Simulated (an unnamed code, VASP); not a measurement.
# Cross-check of AlP between VASP and the unnamed code, part 3 of 3

Aim: how closely do two programs agree when they are given the same cell, functional and k mesh? The cell is taken from a series of runs on this material, whose earlier steps may have relaxed, scaled, displaced or heated it; both programs get it as it stands.

VASP 6.6.1 and the unnamed code.

So far: VASP: zone-centre phonons, LDA, pair 1; the unnamed code: zone-centre phonons, LDA, pair 1; Comparison; VASP: zone-centre phonons, LDA, pair 2; the unnamed code: zone-centre phonons, LDA, pair 2; Side by side.

### 8. The unnamed code: zone-centre phonons, LDA, pair 3

Level of this step: the unnamed code beside VASP: Kohn-Sham DFT, plane waves, LDA (unnamed code).

Second derivatives magnify differences that forces hide, and they need a tight electronic threshold. The cell compared in this pair holds 42.47 Å³, against 41.87 Å³ for the pair before.

The cell is taken from a series of runs on this material, whose earlier steps may have relaxed, scaled, displaced or heated it; both programs get it as it stands.

The input, input.yaml:

```yaml
crystal:
  lattice:
    - [-0.1106927772, 2.7149341946, 2.7149341946]
    - [2.7149341946, -0.1106927772, 2.7149341946]
    - [2.7149341946, 2.7149341946, -0.1106927772]
  atoms:
    - { symbol: Al, position: [0.0029064383, 0.0029064383, 0.0029064383] }
    - { symbol: P, position: [0.7470935617, 0.7470935617, 0.7470935617] }
kpoints:
  mp_grid: { grid: [12, 12, 12] }
hamiltonian:
  xc: lda
  pseudopotentials: { kind: paw, paw: { folder: soft_1 }, xc_functional: pbe }
scf:
  occupations: { method: fixed }
output:
  eigenvalues: true
phonons:
  method: dfpt
  dielectric: true
  rigid_motions: translations
```

Started as:

```console
$ dft run input.yaml --threads 4 --pin off --max-ram 10240MiB --backend cpu --events-out ev --progress --plain --runs-dir out
```

Numbers of over 12 decimals in the logs are rounded to 6 here.

Log:

```text
[...]
Crystal: 2 atoms, lattice volume = 42.469 Å³
Basis set: ecut = 420 eV, 857 PW (Γ), exchange–correlation on 54×54×54 points (8 copies of the dense FFT grid, shifted against one another)
Bands: 8, of which v1, the nominal top of the filled ones, is band 4 counted from 1 (3 counted from 0)
Symmetry: 6 space group operations
k-points: 476 of 1728 (irreducible under 2 space group operations, time reversal used)
[...]
optical modes at Γ + LO–TO along q̂ = [1.0000, 0.0000, 0.0000]:
      ω (cm⁻¹)  modes    IR ((D/Å)²/amu)
[...]
optical modes at Γ + LO–TO along q̂ = [0.0000, 1.0000, 0.0000]:
      ω (cm⁻¹)  modes    IR ((D/Å)²/amu)
[...]
465.48      1             7.9908
  optical modes at Γ + LO–TO along q̂ = [0.0000, 0.0000, 1.0000]:
      ω (cm⁻¹)  modes    IR ((D/Å)²/amu)
        400.68      1             8.5963
        415.28      1             8.0090
        465.48      1             7.9908
[key lines of the parts left out:]
SCF converged after 8 iterations
Free energy (F): -1239.968715 eV
Fermi energy:    4.731058 eV
```

The job ended after 15 s (4 threads of Intel Xeon Platinum 8488C (Sapphire Rapids), shared host; peak memory 0.82 GiB).

### 9. VASP: zone-centre phonons, LDA, pair 3

The same cell, functional (in two slightly different forms) and mesh now go to VASP, with its own data sets.

The input, INCAR:

```
SYSTEM = AlP
PREC = Accurate
ENCUT = 500
EDIFF = 1E-08
NELM = 120
ISMEAR = 0
SIGMA = 0.01
LREAL = .FALSE.
ALGO = Normal
GGA = CA
NBANDS = 10
LORBIT = 11
LWAVE = .FALSE.
LCHARG = .FALSE.
ISIF = 2
IBRION = 8
LEPSILON = .TRUE.
LASPH = .TRUE.
GGA_COMPAT = .FALSE.
EFERMI = MIDGAP
KPAR = 2
```

The input, POSCAR:

```
AlP
1.0
   -0.1106927772      2.7149341946      2.7149341946
    2.7149341946     -0.1106927772      2.7149341946
    2.7149341946      2.7149341946     -0.1106927772
Al P
1 1
Direct
    0.0029064383      0.0029064383      0.0029064383
    0.7470935617      0.7470935617      0.7470935617
```

The input, KPOINTS:

```
Automatic mesh
0
Gamma
12 12 12
0 0 0
```

PAW data sets: Al and P (LDA family, release 64).

Started as:

```console
$ mpirun -np 2 vasp_std
```

Log:

```text
[... set-up lines as in an earlier step ...]
 entering main loop
       N       E                     dE             d eps       ncg     rms          rms(c)
DAV:   1     0.105247547908E+02    0.10525E+02   -0.30692E+03  3804   0.590E+02
DAV:   2    -0.109343408395E+02   -0.21459E+02   -0.20519E+02  5030   0.906E+01
DAV:   3    -0.117576967740E+02   -0.82336E+00   -0.82226E+00  4802   0.179E+01
DAV:   4    -0.117638137236E+02   -0.61169E-02   -0.61163E-02  4682   0.185E+00
[...]
DAV:  12    -0.113415893726E+02    0.17099E-06   -0.95347E-07  4388   0.477E-03    0.346E-03
DAV:  13    -0.113415893987E+02   -0.26053E-07   -0.99284E-08  4364   0.194E-03    0.404E-04
DAV:  14    -0.113415893990E+02   -0.25949E-09   -0.76816E-09  2320   0.468E-04
   1 F= -.11341589E+02 E0= -.11341589E+02  d E =0.000000E+00
 Linear response reoptimize wavefunctions to high precision
DAV:   1    -0.113415893991E+02   -0.10772E-09   -0.12152E-09  3524   0.207E-04
DAV:   2    -0.113415893991E+02   -0.12960E-10   -0.66399E-11  2048   0.589E-05
 Linear response G [H, r] |phi>, progress :
  Direction:   1
[...]
RMM:  10    -0.572251800143E-02    0.62963E-08   -0.22357E-09 16946   0.649E-06    0.146E-06
 first order change of Fermi-energy   0.63049E+00
 force on displaced ion       1 direction 1 :  -8.883  -0.354  -0.354
 Born effective charge ion    1 direction 1 :   2.258  -0.056  -0.056
 Linear response progress:
  Degree of freedom:   2/  2
       N       E                     dE             d eps       ncg     rms          rms(c)
RMM:   1    -0.498776556258E-01   -0.49878E-01    0.41923E-02 22794   0.148E+00
RMM:   2    -0.488379805907E-01    0.10397E-02   -0.95755E-04 14767   0.214E-01    0.110E-01
RMM:   3    -0.490737323297E-01   -0.23575E-03   -0.12219E-04 15443   0.563E-02    0.585E-02
RMM:   4    -0.494875956914E-01   -0.41386E-03   -0.85819E-05 15384   0.423E-02    0.130E-02
[...]
RMM:  10    -0.494784615563E-01    0.12541E-07   -0.38889E-09 17105   0.109E-05    0.102E-05
RMM:  11    -0.494784431121E-01    0.18444E-07    0.29645E-09 16681   0.723E-06    0.332E-06
RMM:  12    -0.494784486411E-01   -0.55290E-08   -0.19594E-08 14599   0.298E-06    0.567E-07
 first order change of Fermi-energy  -0.63010E+00
 force on displaced ion       2 direction 1 :  -8.887  -0.353  -0.353
 Born effective charge ion    2 direction 1 :  -2.260   0.055   0.055
 Born effective charges drift removed
 Linear response finished
```

OUTCAR, selected parts (step 9):

```text
  Total       -1.2044996     -1.2044996     -1.2044996      0.6103838      0.6103838      0.6103838
  in kB      -45.4405153    -45.4405153    -45.4405153     23.0271202     23.0271202     23.0271202
  external PRESSURE =     -45.4405153 kB  Pullay stress =       0.0000000 kB

 POSITION                                       TOTAL-FORCE (eV/Angst)
 -----------------------------------------------------------------------------------
      0.01546      0.01546      0.01546         0.001599      0.001599      0.001599
      3.97392      3.97392      3.97392        -0.001599     -0.001599     -0.001599
 -----------------------------------------------------------------------------------
    total drift:                                0.000010      0.000010      0.000010

 MACROSCOPIC STATIC DIELECTRIC TENSOR (including local field effects in DFT)
 ------------------------------------------------------
           8.569335    -0.138521    -0.138521
          -0.138521     8.569335    -0.138521
          -0.138521    -0.138521     8.569335
 ------------------------------------------------------

 MACROSCOPIC STATIC DIELECTRIC TENSOR IONIC CONTRIBUTION
 ------------------------------------------------------
           2.466057    -0.208353    -0.208353
          -0.208353     2.466057    -0.208353
          -0.208353    -0.208353     2.466057
 ------------------------------------------------------

[... 1 part as in an earlier step ...]

[... 1 further part left out ...]
```

The dielectric response converges more slowly with the mesh than energies do, so tensor and charges may still move on a finer one.

### 10. Differences

The two programs side by side:

```tsv
quantity	unnamed code	VASP	difference
ε∞ xx	8.55	8.57	-0.28 %
ε∞ yy	8.55	8.57	-0.28 %
ε∞ zz	8.55	8.57	-0.28 %
Born charge of Al1 (mean of the diagonal) (e)	2.26	2.26	0.00
Born charge of P2 (mean of the diagonal) (e)	-2.26	-2.26	0.00
optical mode 1 to 2 (cm⁻¹)	400.7	401.1	-0.11 %
optical mode 3 (cm⁻¹)	424.7	425.3	-0.14 %
```

Modes are paired by rising frequency, not by their patterns, so a pair may set unlike modes beside each other; they are those without the splitting of longitudinal modes.

### 11. Results

* r.m.s. difference of the optical zone-centre modes, each program's sorted by frequency (zone-centre phonons, LDA, pair 1): 0.51 cm⁻¹
* r.m.s. difference of the optical zone-centre modes, each program's sorted by frequency (zone-centre phonons, LDA, pair 2): 0.49 cm⁻¹
* r.m.s. difference of the optical zone-centre modes, each program's sorted by frequency (zone-centre phonons, LDA, pair 3): 0.48 cm⁻¹

What this shows: The r.m.s. difference of the optical zone-centre modes, each program's sorted by frequency is 0.51 cm⁻¹ (zone-centre phonons, LDA, pair 1). How closely two codes agree says nothing of how well the functional describes the real material.

[Lines on the potential files, build, host, timing and source positions are cut from VASP's logs without a mark.]

[Logs are printed without paths, hosts, clocks, repeated set-up lines and the standing remarks that a program may print on its own settings, such as how far it seeks lower states.]

[Hosts, paths, dates, database ids (printed as entryN), source tags and the programs' standing remarks are cut or masked in the printed files.]

[VASP runs that did not converge can be left out without a line of their own.]
